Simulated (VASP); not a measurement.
Input of a VASP 6.6.1 run:

File INCAR:

```
ALGO = Normal ; EDIFF = 1E-6
ENCUT = 520 ; ISIF = 2
ISMEAR = -1 ; LASPH = T
LCHARG = F ; LREAL = F
LWAVE = F ; NBANDS = 16
NELM = 60 ; PREC = Accurate
SIGMA = 0.05
```

Contents of KPOINTS:

```
k-points
0
Gamma
  7 7 5
```

Contents of POSCAR:

```
BaAlSi
1.0
    4.3076144200      0.0000000000      0.0000000000
   -2.1538072100      3.7305035200      0.0000000000
    0.0000000000      0.0000000000      5.2258549700
Ba Al Si
1 1 1
Direct
    0.0000000000      0.0000000000      0.0000000000
    0.6666666700      0.3333333300      0.5000000000
    0.3333333300      0.6666666700      0.5000000000
```

Potentials or basis: VASP PAW LDA potentials, release 64 (Ba_sv, Al, Si).

Run with:

```bash
$ cat potpaw_LDA.64/Ba_sv/POTCAR potpaw_LDA.64/Al/POTCAR potpaw_LDA.64/Si/POTCAR > POTCAR
$ mpirun -np 1 vasp_std > vasp.out
```

**Question.** Predict the pressure.

**Answer.** -2.8 GPa.

**Question.** What does it give for the band gap on the k mesh?

**Answer.** None (metal or under the smearing width).

Stress tensor (GPa, compression positive):
```
-2.59  0.00  0.00
 0.00 -2.59  0.00
 0.00  0.00 -3.11
```

Spin-orbit coupling is left out, which matters for the levels of Ba.

Run time: the LDA single point behind this (3 atoms in its input) took 17 s of wall time on one MPI rank of Intel Xeon Platinum 8375C (Ice Lake). The host was shared with other jobs, which can slow a run.
